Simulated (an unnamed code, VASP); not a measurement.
# Cs2CuCl4 (Pnma): VASP beside the unnamed code

Aim: how closely do two programs agree when they are given the same cell, functional and k mesh? The structure shown is the end of the unnamed-code relaxation below.

Program: the unnamed code. Level of theory: plane waves, with VASP 6.6.1 beside it; LDA. Results are calculated unless marked as measured.

## Step 1: Set-up

Symmetry: Pnma, No. 62, orthorhombic system. Conventional cell: a = 9.414 Å, b = 7.272 Å, c = 11.843 Å, α = 90.00°, β = 90.00°, γ = 90.00°. Cs has 11 Cl at 3.42 to 3.88 Å and 2 Cu at 3.79 to 3.81 Å nearest. Nearest to Cs lie 9 Cl at 3.33 to 3.68 Å and 1 Cu at 3.61 Å. Nearest to Cu lie 4 Cl at 2.18 to 2.21 Å. Cl has 1 Cu at 2.18 Å and 5 Cs at 3.33 to 3.88 Å nearest. Cl has 1 Cu at 2.20 Å and 5 Cs at 3.35 to 3.65 Å nearest. Nearest to Cl lie 1 Cu at 2.21 Å and 5 Cs at 3.42 to 3.68 Å. Farther neighbours and most contacts between anions are not listed.

## Step 2: unnamed code: relaxation, LDA

The unnamed code runs on its default PAW (the set named soft_2) files.

This run makes the geometry at which the two programs are then compared.

Contents of input.yaml:

```yaml
crystal:
  lattice:
    - [9.8399321, 0.0, 0.0]
    - [0.0, 7.6236577, 0.0]
    - [0.0, 0.0, 12.336034]
  atoms:
    - { symbol: Cs, position: [0.1343814, 0.25, 0.1038596] }
    - { symbol: Cs, position: [0.3656186, 0.75, 0.6038596] }
    - { symbol: Cs, position: [0.6343814, 0.25, 0.3961404] }
    - { symbol: Cs, position: [0.01271196, 0.25, 0.67308774] }
    - { symbol: Cs, position: [0.98728804, 0.75, 0.32691226] }
    - { symbol: Cs, position: [0.8656186, 0.75, 0.8961404] }
    - { symbol: Cs, position: [0.51271196, 0.25, 0.82691226] }
    - { symbol: Cs, position: [0.48728804, 0.75, 0.17308774] }
    - { symbol: Cu, position: [0.72916883, 0.25, 0.08272446], spin: 0.7 }
    - { symbol: Cu, position: [0.22916883, 0.25, 0.41727554], spin: 0.7 }
    - { symbol: Cu, position: [0.77083117, 0.75, 0.58272446], spin: 0.7 }
    - { symbol: Cu, position: [0.27083117, 0.75, 0.91727554], spin: 0.7 }
    - { symbol: Cl, position: [0.28673147, 0.51502507, 0.35735904] }
    - { symbol: Cl, position: [0.28673147, 0.98497493, 0.35735904] }
    - { symbol: Cl, position: [0.78673147, 0.51502507, 0.14264096] }
    - { symbol: Cl, position: [0.34848557, 0.25, 0.57320438] }
    - { symbol: Cl, position: [0.71326853, 0.01502507, 0.64264096] }
    - { symbol: Cl, position: [0.84848557, 0.25, 0.92679562] }
    - { symbol: Cl, position: [0.21326853, 0.48497493, 0.85735904] }
    - { symbol: Cl, position: [0.49498697, 0.75, 0.8787645] }
    - { symbol: Cl, position: [0.78673147, 0.98497493, 0.14264096] }
    - { symbol: Cl, position: [0.50501303, 0.25, 0.1212355] }
    - { symbol: Cl, position: [0.21326853, 0.01502507, 0.85735904] }
    - { symbol: Cl, position: [0.99498697, 0.75, 0.6212355] }
    - { symbol: Cl, position: [0.71326853, 0.48497493, 0.64264096] }
    - { symbol: Cl, position: [0.65151443, 0.75, 0.42679562] }
    - { symbol: Cl, position: [0.15151443, 0.75, 0.07320438] }
    - { symbol: Cl, position: [0.00501303, 0.25, 0.3787645] }
magnetization:
  spin_polarized: true
basis:
  ecutwfc: 420
  xc_grid: 2
hamiltonian:
  xc: lda
kpoints:
  mp_grid: { grid: [3, 4, 3] }
scf:
  occupations: { method: fermi_dirac, width: 0.01 }
  max_iter: 150
output:
  forces: true
  stress: true
relax:
  f_tol: 0.01
  max_steps: 60
  cell: {}
checkpoint:
  write: "../lda.run"
  compress: false
  write_wavefunctions: false
  write_every: 100000
```

Run with:

```
> dft run input.yaml --threads 4 --pin off --max-ram 5652MiB --backend cpu --events-out ev --progress --plain --runs-dir out
```

Numbers of over 12 decimals in the logs are rounded to 6 here.

Output:

```text
Engine: dft, aarch64-unknown-linux-gnu
Pseudopotentials: kind: paw
Pseudopotential: Cs, paw, valence charge 9, recommended cutoff 420 eV (normal), Cs.paw
Pseudopotential: Cu, paw, valence charge 19, recommended cutoff 420 eV (normal), Cu.paw
Pseudopotential: Cl, paw, valence charge 7, recommended cutoff 420 eV (normal), Cl.paw
Functional definition: SPW92
  exchange = slater_x
  correlation = pw_c
Crystal: 28 atoms, lattice volume = 925.403 Å³
Basis set: ecut = 420 eV, 18125 PW (Γ), exchange–correlation on 144×108×180 points (8 copies of the dense FFT grid, shifted against one another)
Bands: 160, of which v1, the nominal top of the filled ones, is band 130 counted from 1 (129 counted from 0)
Symmetry: 8 space group operations
Space group: Pnma (ITA 62), of the structure as read, at distance tolerance 9.7e-5 Å
Magnetic group: BNS 62.441 (UNI 539), of the structure as read, at distance tolerance 9.7e-5 Å
k-points: 12 of 36
Non-local potential: Cs, projectors of the file, l = 0: 3, l = 1: 2, l = 2: 2, l = 3: 2
Non-local potential: Cu, projectors of the file, l = 0: 3, l = 1: 2, l = 2: 3, l = 3: 1
Non-local potential: Cl, projectors of the file, l = 0: 2, l = 1: 2, l = 2: 2
PAW form: soft (Blöchl's): semilocal exchange-correlation on the pseudo side does not see the compensation charge
PAW frozen core: Cs, regenerated for the run's functional, and the local potential with it (the file was generated under x = pbe(κ = 0.804, μ = 0.219515), c = pbe(β = 0.066725))
PAW frozen core: Cu, regenerated for the run's functional, and the local potential with it (the file was generated under x = pbe(κ = 0.804, μ = 0.219515), c = pbe(β = 0.066725))
PAW frozen core: Cl, regenerated for the run's functional, and the local potential with it (the file was generated under x = pbe(κ = 0.804, μ = 0.219515), c = pbe(β = 0.066725))
PAW one-centre angular grid: Cs, 194 points (default); XC on 64 Gauss nodes
PAW one-centre angular grid: Cu, 590 points (default); XC on 64 Gauss nodes
PAW one-centre angular grid: Cl, 110 points (default); XC on 64 Gauss nodes
Initial density: superposition of atomic densities (chi_scale 0.1, normalization cell, long waves kept (reshape's long-wave potential 0.01 eV rms))
Starting moments: Σ|m| = 2.8 μB on 4 of 28 sites
Initial wavefunctions: pseudopotential atomic-orbital guess
Functional: x = slater, c = lda
SCF iter   1: F=—  HF=-87013.618928 eV  |F-HF|=—  |Δ(HF+E_count)|=         —  Δρ=2.33e-2 (↑1.71e-2 ↓2.33e-2)  dr2=2.25e1  dr2_m=8.69e-1  M=3.396 μB ∫|m|=3.438 μB  β_m=0.30  ethr=3.10e-3  ⟨swp⟩=8.0  Hψ=16853  notcnv=0  defer=126
preconditioner: auto → Kerker (q_TF=auto, 2.208 Å⁻¹)  [metal: Δε(μ)=0.017 eV  Ē_g=9.980 eV  σ=0.010 eV  W_gap=0.41  n_scr=178 (ndim 8)  ℏωp=17.8 eV  f_vac=0.009  D(μ)=23.80/eV (n_scr^D=170)]
spin=Collinear: Kerker preconditioning applied to the charge; magnetization (m = ρ↑ − ρ↓) channel mixes plain (no charge-response kernel on spin).
SCF iter   2: F=—  HF=-87010.054834 eV  |F-HF|=—  |Δ(HF+E_count)|=    3.56e0  Δρ=1.58e-2 (↑1.18e-2 ↓1.58e-2)  dr2=1.29e1  dr2_m=2.35e-1  M=3.983 μB ∫|m|=4.050 μB  β_m=0.30  ethr=3.10e-3  ⟨swp⟩=2.4  Hψ=5401  notcnv=0  defer=542
preconditioner: auto → Resta (q_TF=auto, 2.208 Å⁻¹)  ε∞=4.1  [insulator: Δε(μ)=0.044 eV  Ē_g=10.068 eV  σ=0.010 eV  W_gap=0.76  n_scr=178 (ndim 8)  ℏωp=17.8 eV  f_vac=0.015  D(μ)=1.55/eV (n_scr^D=2)  ε∞_Penn≈4.1]
spin=Collinear: Resta preconditioning applied to the charge; magnetization (m = ρ↑ − ρ↓) channel mixes plain (no charge-response kernel on spin).
SCF iter   3: F=—  HF=-87006.142614 eV  |F-HF|=—  |Δ(HF+E_count)|=    3.91e0  Δρ=9.86e-3 (↑5.14e-3 ↓9.86e-3)  dr2=2.72e0  dr2_m=1.71e-1  M=4.000 μB ∫|m|=4.066 μB  β_m=0.30  ethr=3.10e-3  ⟨swp⟩=4.4  Hψ=6255  notcnv=0  defer=542
SCF iter   4: F=—  HF=-87005.306333 eV  |F-HF|=—  |Δ(HF+E_count)|=   8.36e-1  Δρ=5.31e-3 (↑5.25e-3 ↓5.31e-3)  dr2=1.26e0  dr2_m=7.20e-2  M=4.000 μB ∫|m|=4.098 μB  β_m=1.00  ethr=1.05e-3  ⟨swp⟩=3.7  Hψ=6509  notcnv=0  defer=549
SCF iter   5: F=—  HF=-87004.815973 eV  |F-HF|=—  |Δ(HF+E_count)|=   4.90e-1  Δρ=3.43e-3 (↑1.54e-3 ↓3.43e-3)  dr2=1.31e-1  dr2_m=3.04e-2  M=4.000 μB ∫|m|=4.140 μB  β_m=0.30  ethr=4.85e-4  ⟨swp⟩=4.5  Hψ=7330  notcnv=0  defer=550
SCF iter   6: F=—  HF=-87004.828633 eV  |F-HF|=—  |Δ(HF+E_count)|=   1.27e-2  Δρ=2.67e-3 (↑9.85e-4 ↓2.67e-3)  dr2=8.42e-2  dr2_m=1.48e-2  M=4.000 μB ∫|m|=4.145 μB  β_m=0.30  ethr=5.05e-5  ⟨swp⟩=2.5  Hψ=4481  notcnv=0  defer=551
SCF iter   7: F=—  HF=-87004.833538 eV  |F-HF|=—  |Δ(HF+E_count)|=   4.90e-3  Δρ=5.34e-4 (↑5.34e-4 ↓5.25e-4)  dr2=2.02e-3  dr2_m=1.77e-3  M=4.000 μB ∫|m|=4.152 μB  β_m=1.00  ethr=3.24e-5  ⟨swp⟩=2.5  Hψ=5051  notcnv=0  defer=554
[...]
SCF iter   3: F=—  HF=-87005.666053 eV  |F-HF|=—  |Δ(HF+E_count)|=   1.05e-6  Δρ=2.05e-5 (↑1.93e-5 ↓2.05e-5)  dr2=1.51e-6  dr2_m=4.01e-8  M=4.000 μB ∫|m|=4.136 μB  β_m=0.59  ethr=3.18e-9  ⟨swp⟩=2.0  Hψ=4880  notcnv=0
SCF iter   4: F=—  HF=-87005.666054 eV  |F-HF|=—  |Δ(HF+E_count)|=   1.24e-7  Δρ=5.51e-6 (↑1.45e-6 ↓5.51e-6)  dr2=1.88e-7  dr2_m=4.41e-8  M=4.000 μB ∫|m|=4.136 μB  β_m=0.79  ethr=5.81e-10  ⟨swp⟩=2.0  Hψ=6912  notcnv=0
[...]
SCF converged after 7 iterations
Magnetization: 4.0000 μB (132.0000 up, 128.0000 down)
Absolute magnetization: 4.1065 μB (∫|ρ↑−ρ↓|, with the PAW one-centre terms)
Spin contamination: 0.0028 ħ² per cell (⟨S²⟩ above its minimum at these occupations)
Per-site moments (μB) at R_I (Å): [(0.00201828, 1.410261), (0.00201828, 1.410261), (0.00201828, 1.410261), (0.00920277, 1.371732), (0.00920277, 1.371732), (0.00201828, 1.410261), (0.00920277, 1.371732), (0.00920277, 1.371732), (0.463161, 0.899517), (0.463161, 0.899517), (0.463161, 0.899517), (0.463161, 0.899517), (0.089937, 0.899517), (0.089937, 0.899517), (0.089937, 0.899517), (0.091623, 0.909323), (0.089937, 0.899517), (0.091623, 0.909323), (0.089937, 0.899517), (0.078348, 0.913366), (0.089937, 0.899517), (0.078348, 0.913366), (0.089937, 0.899517), (0.078348, 0.913366), (0.089937, 0.899517), (0.091623, 0.909323), (0.091623, 0.909323), (0.078348, 0.913366)]
Free energy (F): -87005.666054 eV
Harris-Foulkes:  -87005.666054 eV  (|F-HF|=1.46e-11)
Internal energy: -87005.665631 eV  (E = F + TS)
E sigma→0 (E₀):  -87005.665843 eV
Entropy (-TS):   -0.000422 eV (-0.015 meV/atom)
Fermi energy:    3.803163 eV
--- Per-component energies (eV) ---
  E_band       = -2921.361630
  E_kinetic    = 4922.534793
  E_local      = -34394.717034  (includes V_loc(G=0)·N_el)
  E_nonlocal   = 2325.233695
  E_hartree    = 14801.617485
  E_xc         = -3436.480130
  E_vxc        = -3422.297754  (∫ρ·V_xc dr)
  E_paw        = -55596.022095  (= ΣΔE_a)
  E_vpaw       = -1955.353635  (= ΣTr[D̂ρ^β])
  E_aug_tail   = 0.002422  (compensation charges beyond the density's cutoff)
  E_ewald      = -15634.845726
  E_core_change = 7.010958  (= ΣΔE_core)
  E_smearing   = -0.000422  (= −TS)
  E_closure    = 0.000000  (closes the sum)
  Σ components = -87005.666054   (vs F -87005.666054, Δ=0.00e0)
--- Forces (eV/Å), atoms counted from 1 ---
  atom   1  Cs    -0.00035630    -0.00000000     0.00035520
  atom   2  Cs     0.00035630     0.00000000     0.00035520
  atom   3  Cs    -0.00035630    -0.00000000    -0.00035520
  atom   4  Cs     0.00096933    -0.00000000     0.00004952
  atom   5  Cs    -0.00096933     0.00000000    -0.00004952
  atom   6  Cs     0.00035630     0.00000000    -0.00035520
  atom   7  Cs     0.00096933    -0.00000000    -0.00004952
  atom   8  Cs    -0.00096933     0.00000000     0.00004952
  atom   9  Cu    -0.00339573     0.00000000     0.00141196
  atom  10  Cu    -0.00339573    -0.00000000    -0.00141196
  atom  11  Cu     0.00339573     0.00000000     0.00141196
  atom  12  Cu     0.00339573    -0.00000000    -0.00141196
  atom  13  Cl     0.00216601     0.00166463    -0.00160122
  atom  14  Cl     0.00216601    -0.00166463    -0.00160122
  atom  15  Cl     0.00216601     0.00166463     0.00160122
  atom  16  Cl    -0.00041196     0.00000000     0.00224890
  atom  17  Cl    -0.00216601     0.00166463     0.00160122
  atom  18  Cl    -0.00041196    -0.00000000    -0.00224890
  atom  19  Cl    -0.00216601    -0.00166463    -0.00160122
  atom  20  Cl     0.00181646    -0.00000000     0.00114357
  atom  21  Cl     0.00216601    -0.00166463     0.00160122
  atom  22  Cl    -0.00181646     0.00000000    -0.00114357
  atom  23  Cl    -0.00216601     0.00166463    -0.00160122
  atom  24  Cl     0.00181646    -0.00000000    -0.00114357
  atom  25  Cl    -0.00216601    -0.00166463     0.00160122
  atom  26  Cl     0.00041196    -0.00000000    -0.00224890
  atom  27  Cl     0.00041196     0.00000000     0.00224890
  atom  28  Cl    -0.00181646     0.00000000     0.00114357
  max |Σ_I F_I| component: 1.08e-18 eV/Å
--- Stress (GPa, compression-positive) ---
       -0.000864       0.000000       0.000000
        0.000000       0.006838      -0.000000
        0.000000      -0.000000       0.001483
  P = ⅓ Tr σ = 0.0025 GPa (0.025 kbar)
--- Relaxed structure (6 steps of the walk, 6 accepted, 1 SCFs on fresh bases) ---
  F+E_penalty+E_count = -87005.66605356 eV   max|allowed force component| = 3.396e-3 eV/Å   (the final SCF, on the basis selected at the relaxed cell)
  cell:  # Å, volume = 810.7176 Å³
    - [9.413672, 0, 0]
    - [0, 7.272144, -3.643965816246017e-17]
    - [0, -5.896393565000776e-17, 11.842628]
  atoms:
    - { symbol: Cs, position: [0.132517, 0.25, 0.106402] }
    - { symbol: Cs, position: [0.367483, 0.750000, 0.606402] }
    - { symbol: Cs, position: [0.632517, 0.25, 0.393598] }
    - { symbol: Cs, position: [0.011335, 0.25, 0.668771] }
    - { symbol: Cs, position: [0.988665, 0.750000, 0.331229] }
    - { symbol: Cs, position: [0.867483, 0.750000, 0.893598] }
    - { symbol: Cs, position: [0.511335, 0.25, 0.831229] }
    - { symbol: Cs, position: [0.488665, 0.750000, 0.168771] }
    - { symbol: Cu, position: [0.731235, 0.25, 0.081400] }
    - { symbol: Cu, position: [0.231235, 0.25, 0.418600] }
    - { symbol: Cu, position: [0.768765, 0.750000, 0.581400] }
    - { symbol: Cu, position: [0.268765, 0.750000, 0.918600] }
    - { symbol: Cl, position: [0.292884, 0.521719, 0.358067] }
    - { symbol: Cl, position: [0.292884, 0.978281, 0.358067] }
    - { symbol: Cl, position: [0.792884, 0.521719, 0.141933] }
    - { symbol: Cl, position: [0.352781, 0.25, 0.577705] }
    - { symbol: Cl, position: [0.707116, 0.021719, 0.641933] }
    - { symbol: Cl, position: [0.852781, 0.25, 0.922295] }
    - { symbol: Cl, position: [0.207116, 0.478281, 0.858067] }
    - { symbol: Cl, position: [0.497861, 0.750000, 0.876235] }
    - { symbol: Cl, position: [0.792884, 0.978281, 0.141933] }
    - { symbol: Cl, position: [0.502139, 0.25, 0.123765] }
    - { symbol: Cl, position: [0.207116, 0.021719, 0.858067] }
    - { symbol: Cl, position: [0.997861, 0.750000, 0.623765] }
    - { symbol: Cl, position: [0.707116, 0.478281, 0.641933] }
    - { symbol: Cl, position: [0.647219, 0.750000, 0.422295] }
    - { symbol: Cl, position: [0.147219, 0.750000, 0.077705] }
    - { symbol: Cl, position: [0.00213904, 0.25, 0.376235] }
```

The job ended after 10 min (4 threads of Arm Neoverse V1, shared host; peak memory 4.4 GiB).

(Part 1 of 2 ends here.)

[Lines on the potential files, build, host, timing and source positions are cut from VASP's logs without a mark.]

[Logs are printed without paths, hosts, clocks, repeated set-up lines and the standing remarks that a program may print on its own settings, such as how far it seeks lower states.]

[Hosts, paths, dates, database ids (printed as entryN), source tags and the programs' standing remarks are cut or masked in the printed files.]

[VASP runs that did not converge can be left out without a line of their own.]
